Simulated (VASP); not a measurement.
# CuPd (Pm-3m) in VASP: a series of runs

The runs below take CuPd through single point, with r2SCAN.

Program: VASP 6.6.1. These are calculated values, not measurements. Logs are shortened: lines on timing, memory, paths and dates and some standing lists are left out, and cuts for length are marked.

### 1 The cell of the first run

It takes space group Pm-3m (No. 221, cubic). The conventional cell has a = 2.921 Å, b = 2.921 Å, c = 2.921 Å, α = 90.00°, β = 90.00°, γ = 90.00°. Within 3.3 Å of Cu (site symmetry m-3m) lie 8 Pd at 2.53 Å and 6 Cu at 2.92 Å. Within 3.3 Å of Pd (site symmetry m-3m) lie 8 Cu at 2.53 Å and 6 Pd at 2.92 Å.

### 2 Single point, r2SCAN

Input file POSCAR:

```
CuPd
1.0
    2.9214269100      0.0000000000      0.0000000000
    0.0000000000      2.9214269100      0.0000000000
    0.0000000000      0.0000000000      2.9214269100
Cu Pd
1 1
Direct
    0.0000000000      0.0000000000      0.0000000000
    0.5000000000      0.5000000000      0.5000000000
```

Input file INCAR.step1:

```
  PREC = Accurate
  ENCUT = 520
  ISMEAR = -1
  SIGMA = 0.1
  LREAL = F
  LASPH = T
  NELM = 100
  NBANDS = 18
  GGA = PE
  ALGO = Normal
  EDIFF = 1E-4
  LWAVE = T
  LCHARG = F
```

Input file INCAR.step2:

```
  PREC = Accurate
  ENCUT = 520
  EDIFF = 1E-6
  ISMEAR = -1
  SIGMA = 0.1
  LREAL = F
  LASPH = T
  NELM = 100
  ALGO = Normal
  ISIF = 2
  LWAVE = F
  LCHARG = F
  METAGGA = R2SCAN
  LMIXTAU = T
  NBANDS = 18
  ISTART = 1
```

Input file KPOINTS:

```
Automatic mesh
0
Gamma
  11 11 11
```

Potentials or basis: VASP PAW PBE potentials, release 64 (Cu, Pd).

Launch:

```sh
cat potpaw_PBE.64/Cu/POTCAR potpaw_PBE.64/Pd/POTCAR > POTCAR
cp INCAR.step1 INCAR
mpirun -np 1 vasp_std > vasp.out
cp INCAR.step2 INCAR
mpirun -np 1 vasp_std > vasp.out
```

OUTCAR:

```text
PREC = Accurate
   ENCUT = 520
   EDIFF = 1E-6
   ISMEAR = -1
   LREAL = F
   LASPH = T
   NELM = 100
   ISIF = 2
   METAGGA = R2SCAN
   ISTART = 1

 ion  position               nearest neighbor table
   1  0.000  0.000  0.000-   2 2.53   2 2.53   2 2.53   2 2.53   2 2.53   2 2.53   2 2.53   2 2.53

   2  0.500  0.500  0.500-   1 2.53   1 2.53   1 2.53   1 2.53   1 2.53   1 2.53   1 2.53   1 2.53

  LATTYP: Found a simple cubic cell.
 ALAT       =     2.9214269100

  Lattice vectors:

 A1 = (   2.9214269100,   0.0000000000,   0.0000000000)
 A2 = (   0.0000000000,   2.9214269100,   0.0000000000)
 A3 = (   0.0000000000,   0.0000000000,   2.9214269100)

Analysis of symmetry for initial positions (statically):
=====================================================================
 Subroutine PRICEL returns:
 Original cell was already a primitive cell.

 Routine SETGRP: Setting up the symmetry group for a
 simple cubic supercell.

 Subroutine GETGRP returns: Found 48 space group operations
 (whereof 48 operations were pure point group operations)
 out of a pool of 48 trial point group operations.

The static configuration has the point symmetry O_h .

Analysis of symmetry for dynamics (positions and initial velocities):
=====================================================================
 Subroutine PRICEL returns:
 Original cell was already a primitive cell.

 Routine SETGRP: Setting up the symmetry group for a
 simple cubic supercell.

 Subroutine GETGRP returns: Found 48 space group operations
 (whereof 48 operations were pure point group operations)
 out of a pool of 48 trial point group operations.

The dynamic configuration has the point symmetry O_h .

 Subroutine INISYM returns: Found 48 space group operations
 (whereof 48 operations are pure point group operations),
 and found     1 'primitive' translations

----------------------------------------------------------------------------------------

                                     Primitive cell

  volume of cell :      24.9336

  direct lattice vectors                    reciprocal lattice vectors
     2.921426910  0.000000000  0.000000000     0.342298483  0.000000000  0.000000000
     0.000000000  2.921426910  0.000000000     0.000000000  0.342298483  0.000000000
     0.000000000  0.000000000  2.921426910     0.000000000  0.000000000  0.342298483

  length of vectors
     2.921426910  2.921426910  2.921426910     0.342298483  0.342298483  0.342298483
[... 79 lines left out ...]
   ENCUT  =  520.0 eV  38.22 Ry    6.18 a.u.   5.43  5.43  5.43*2*pi/ulx,y,z
   NELM   =    100;   NELMIN=  2; NELMDL=  0     # of ELM steps
   EDIFF  = 0.1E-05   stopping-criterion for ELM
   LREAL  =      F    real-space projection
   EDIFFG = 0.1E-04   stopping-criterion for IOM
   NSW    =      0    number of steps for IOM
   IBRION =     -1    ionic relax: 0-MD 1-quasi-New 2-CG
   NFREE  =      0    steps in history (QN), initial steepest desc. (CG)
   ISIF   =      2    stress and relaxation
   ISYM   =      2    0-nonsym 1-usesym 2-fastsym
   POTIM  = 0.5000    time-step for ionic-motion
   TEBEG  =    0.0;   TEEND  =   0.0 temperature during run
   PSTRESS=    0.0 pullay stress
   NELECT =      21.0000    total number of electrons
   NUPDOWN=      -1.0000    fix difference up-down
   EMIN   =  10.00;   EMAX   =-10.00  energy-range for DOS
   EFERMI =   0.00;   METHOD = LEGACY
   ISMEAR =    -1;   SIGMA  =   0.10  broadening in eV -4-tet -1-fermi 0-gaus
   EFERMI_NEDOS =   21; number of points for ismear=-14 and -15
   IALGO  =     38    algorithm
   IMIX   =      4    mixing-type and parameters
     AMIX     =   0.40;   BMIX     =  1.00
     AMIX_MAG =   1.60;   BMIX_MAG =  1.00
  volume/ion in A,a.u.               =      12.47        84.13
  Fermi-wavevector in a.u.,A,eV,Ry     =   1.546036  2.921584 32.521012  2.390227
  Thomas-Fermi vector in A             =   2.651329
   LORBIT       =      0    0 simple, 1 ext, 2 COOP (PROOUT), +10 PAW based schemes
   METAGGA = R2SCAN    functional components
   LHFCALC =     F    Hartree Fock is set to
   AEXX    =    0.0000 exact exchange contribution
   IVDW    =     0    specifies the selected vdW correction
   LEPSILON=     F    determine dielectric tensor
   LRPA    =     F    only Hartree local field effects (RPA)
 non-spin polarized calculation
  energy-cutoff  :      520.00
  volume of cell :       24.93
 maximum number of plane-waves:       691
 NGX is ok and might be reduce to    24
   NGX = 11   NGY = 11   NGZ = 11

 number of electron      20.9999998 magnetization

 Free energy of the ion-electron system (eV)
  ---------------------------------------------------
  ext. energy  EPLUGINS =         0.00000000
  ---------------------------------------------------
  free energy    TOTEN  =       -33.99094597 eV

  energy without entropy =      -33.94978849  energy(sigma->0) =      -33.97036723

 E-fermi :   9.2397     XC(G=0): -14.3804

 val. band max:        9.1960155193   @ k =   0.4545   0.4545   0.0000
 cond. band min:       9.2908735743   @ k =   0.3636   0.3636   0.0909
 fundamental gap:      0.0948580550
 Fermi energy:         9.2397127900

 k-point     1 :       0.0000    0.0000    0.0000
  band No.  band energies     occupation
      1       0.7671      2.00000
      2       4.0063      2.00000
      3       4.0063      2.00000
      4       6.4402      2.00000
      5       6.4402      2.00000
      6       6.4402      2.00000
[... 481 lines left out ...]
      5       6.2512      2.00000
      6       7.1972      2.00000
[... 10 lines left out ...]
     17      29.4587      0.00000
     18      30.2107      0.00000

 [... further k-points ...]

------------------------ aborting loop because EDIFF is reached ----------------------------------------

  FORCE on cell =-STRESS in cart. coord.  units (eV):
  Direction    XX          YY          ZZ          XY          YZ          ZX
  --------------------------------------------------------------------------------------
  -------------------------------------------------------------------------------------
  Total        2.0443645      2.0443645      2.0443645      0.0000000     -0.0000000      0.0000000
  in kB      131.3662584    131.3662584    131.3662584      0.0000000     -0.0000000      0.0000000
  external PRESSURE =     131.3662584 kB  Pullay stress =       0.0000000 kB

 VOLUME and BASIS-vectors are now :
 -----------------------------------------------------------------------------
  energy-cutoff  :      520.00
  volume of cell :       24.93
      direct lattice vectors                 reciprocal lattice vectors
     2.921426910  0.000000000  0.000000000     0.342298483  0.000000000  0.000000000
     0.000000000  2.921426910  0.000000000     0.000000000  0.342298483  0.000000000
     0.000000000  0.000000000  2.921426910     0.000000000  0.000000000  0.342298483

 POSITION                                       TOTAL-FORCE (eV/Angst)
 -----------------------------------------------------------------------------------
      0.00000      0.00000      0.00000         0.000000      0.000000      0.000000
      1.46071      1.46071      1.46071         0.000000      0.000000      0.000000
 -----------------------------------------------------------------------------------
    total drift:                                0.000000      0.000000     -0.000000

  FREE ENERGIE OF THE ION-ELECTRON SYSTEM (eV)
  ---------------------------------------------------
  free  energy   TOTEN  =       -33.9909459748 eV

  energy  without entropy=      -33.9497884905  energy(sigma->0) =      -33.97036723
```

Wall time 2.3 min (1 thread of Intel Xeon 8259CL, shared host); peak memory 0.16 GiB.

Results:

| Item | Value |
| --- | --- |
| Free energy | -33.9909 eV |
| Pressure | 13.1 GPa |
| Band gap on the k mesh | zero (an odd number of electrons rules out a gap without spin polarisation) |

Levels at points of the mesh, in eV from the Fermi level:
```csv
k point,band 8,band 9,band 10,band 11,band 12,band 13,band 14,band 15
"(0.00, 0.00, 0.00)",-1.35,-0.21,-0.21,-0.21,9.75,9.75,9.75,17.20
```

Caveat: the cell stands under pressure; the PAW data sets were made with another functional, which shifts forces and pressure a little.

### 3 Single point, r2SCAN

This run uses another cell than the first one, of 12.73 Å³/atom.

Input file POSCAR:

```
CuPd
1.0
    2.9420010200      0.0000000000      0.0000000000
    0.0000000000      2.9420010200      0.0000000000
    0.0000000000      0.0000000000      2.9420010200
Cu Pd
1 1
Direct
    0.0000000000      0.0000000000      0.0000000000
    0.5000000000      0.5000000000      0.5000000000
```

Input file INCAR.step1:

```
PREC = Accurate
ENCUT = 520
ISMEAR = -1
SIGMA = 0.1
LREAL = False
LASPH = True
NELM = 60
NBANDS = 18
GGA = PE
ALGO = Normal
EDIFF = 1E-4
LWAVE = True
LCHARG = False
```

Input file INCAR.step2:

```
PREC = Accurate
ENCUT = 520
EDIFF = 1E-6
ISMEAR = -1
SIGMA = 0.1
LREAL = False
LASPH = True
NELM = 60
ALGO = Normal
ISIF = 2
LWAVE = False
LCHARG = False
METAGGA = R2SCAN
LMIXTAU = True
NBANDS = 18
ISTART = 1
```

Input file KPOINTS:

```
regular mesh
0
Gamma
  11 11 11
```

Potentials or basis: VASP PAW PBE potentials, release 64 (Cu, Pd).

Launch:

```sh
cat potpaw_PBE.64/Cu/POTCAR potpaw_PBE.64/Pd/POTCAR > POTCAR
cp INCAR.step1 INCAR
mpirun -np 1 vasp_std > vasp.out
cp INCAR.step2 INCAR
mpirun -np 1 vasp_std > vasp.out
```

Wall time 2.3 min (1 thread of Intel Xeon 8259CL, shared host); peak memory 0.16 GiB.

It converged, with:

```yaml
Free_energy: -34.0266 eV
Pressure: 8.4 GPa
Band_gap_on_the_k_mesh: zero (an odd number of electrons rules out a gap without spin polarisation)
```

Levels at points of the mesh, in eV from the Fermi level:
| k point | band 8 | band 9 | band 10 | band 11 | band 12 | band 13 | band 14 | band 15 |
| --- | --- | --- | --- | --- | --- | --- | --- | --- |
| (0.00, 0.00, 0.00) | -1.31 | -0.21 | -0.21 | -0.21 | 9.65 | 9.65 | 9.65 | 16.98 |

Caveat: the cell stands under pressure; the PAW data sets were made with another functional, which shifts forces and pressure a little.

### 4 Single point, r2SCAN

This run uses another cell than the first one, of 13.00 Å³/atom.

Input file POSCAR:

```
CuPd
1.0
    2.9622913200      0.0000000000      0.0000000000
    0.0000000000      2.9622913200      0.0000000000
    0.0000000000      0.0000000000      2.9622913200
Cu Pd
1 1
Direct
    0.0000000000      0.0000000000      0.0000000000
    0.5000000000      0.5000000000      0.5000000000
```

Input file INCAR.step1:

```
PREC     = Accurate       # precision mode
ENCUT    = 520            # plane-wave cutoff, eV
ISMEAR   = -1             # smearing method
SIGMA    = 0.1            # smearing width, eV
LREAL    = False          # projectors in reciprocal space
LASPH    = True           # aspherical terms in the spheres
NELM     = 60             # most SCF steps
NBANDS   = 18             # bands
GGA      = PE             # functional
ALGO     = Normal         # electronic algorithm
EDIFF    = 1E-4           # SCF threshold, eV
LWAVE    = True           # write WAVECAR
LCHARG   = False          # write CHGCAR
```

Input file INCAR.step2:

```
PREC     = Accurate       # precision mode
ENCUT    = 520            # plane-wave cutoff, eV
EDIFF    = 1E-7           # SCF threshold, eV
ISMEAR   = -1             # smearing method
SIGMA    = 0.1            # smearing width, eV
LREAL    = False          # projectors in reciprocal space
LASPH    = True           # aspherical terms in the spheres
NELM     = 60             # most SCF steps
ALGO     = Normal         # electronic algorithm
ISIF     = 2              # what is computed and relaxed
LWAVE    = False          # write WAVECAR
LCHARG   = False          # write CHGCAR
METAGGA  = R2SCAN         # meta-GGA
LMIXTAU  = True         
NBANDS   = 18             # bands
ISTART   = 1
```

Input file KPOINTS:

```
Automatic mesh
0
Gamma
  11 11 11
```

Launch:

```sh
cat potpaw_PBE.64/Cu/POTCAR potpaw_PBE.64/Pd/POTCAR > POTCAR
cp INCAR.step1 INCAR
mpirun -np 1 vasp_std > vasp.out
cp INCAR.step2 INCAR
mpirun -np 1 vasp_std > vasp.out
```

It took 2.5 min on 1 thread of Intel Xeon 8259CL, shared host; peak memory 0.16 GiB.

The run converged. Its results:

| Item | Value |
| --- | --- |
| Free energy | -34.0474 eV |
| Pressure | 4.1 GPa |
| Band gap on the k mesh | zero (an odd number of electrons rules out a gap without spin polarisation) |

Levels at points of the mesh, in eV from the Fermi level:
```csv
k point,band 7,band 8,band 9,band 10,band 11,band 12,band 13,band 14,band 15,band 16
"(0.00, 0.00, 0.00)",-1.28,-1.28,-0.22,-0.22,-0.22,9.56,9.56,9.56,16.77,16.77
```

Caveat: the cell stands under pressure; the PAW data sets were made with another functional, which shifts forces and pressure a little.

### 5 Summary

```csv
cell,gap on the mesh (eV),pressure (GPa)
"a = 2.921 Å, 2 atoms",none,13.1
"a = 2.942 Å, 2 atoms",none,8.4
"a = 2.962 Å, 2 atoms",none,4.1
```

Alike in all rows: task single point; level r2SCAN; potentials or basis VASP PAW PBE potentials, release 64 (Cu, Pd); no spin polarisation; k mesh 11 × 11 × 11; cutoff (eV) 520; smearing fermi-dirac 0.1 eV.

Caveats: the cell stands under pressure; the PAW data sets were made with another functional, which shifts forces and pressure a little.

Total energies depend on the potentials used, so only differences within one code and one set of settings carry meaning.
